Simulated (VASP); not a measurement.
A run of VASP 6.6.1:

INCAR

```
  PREC = Accurate
  ENCUT = 900
  EDIFF = 1E-8
  ISMEAR = 1
  SIGMA = 0.1
  LREAL = False
  LASPH = True
  NELM = 100
  ALGO = Normal
  ISIF = 2
  LWAVE = False
  LCHARG = False
  GGA = PS
  ADDGRID = False
```

Contents of KPOINTS:

```
Automatic mesh
0
Gamma
  18 18 18
```

File POSCAR:

```
LuCd
1.0
    3.6409900500      0.0000000000      0.0000000000
    0.0000000000      3.6409900500      0.0000000000
    0.0000000000      0.0000000000      3.6409900500
Lu Cd
1 1
Direct
    0.5000000000      0.5000000000      0.5000000000
    0.0000000000      0.0000000000      0.0000000000
```

Potentials or basis: VASP PAW PBE potentials, release 64 (Lu_3, Cd), 4f in core.

Launch:

```console
$ cat potpaw_PBE.64/Lu_3/POTCAR potpaw_PBE.64/Cd/POTCAR > POTCAR
$ mpirun -np 1 vasp_std > vasp.out
```

Hardware: 1 thread of Intel(R) Xeon(R) Platinum 8488C (Sapphire Rapids) (shared host).

Q: Estimate the wall time of this run.

A: It took 2.5 min on 1 thread of Intel(R) Xeon(R) Platinum 8488C (Sapphire Rapids), with other jobs on the host, peak memory 0.53 GiB. Counts: scf iterations 15, k points 220.
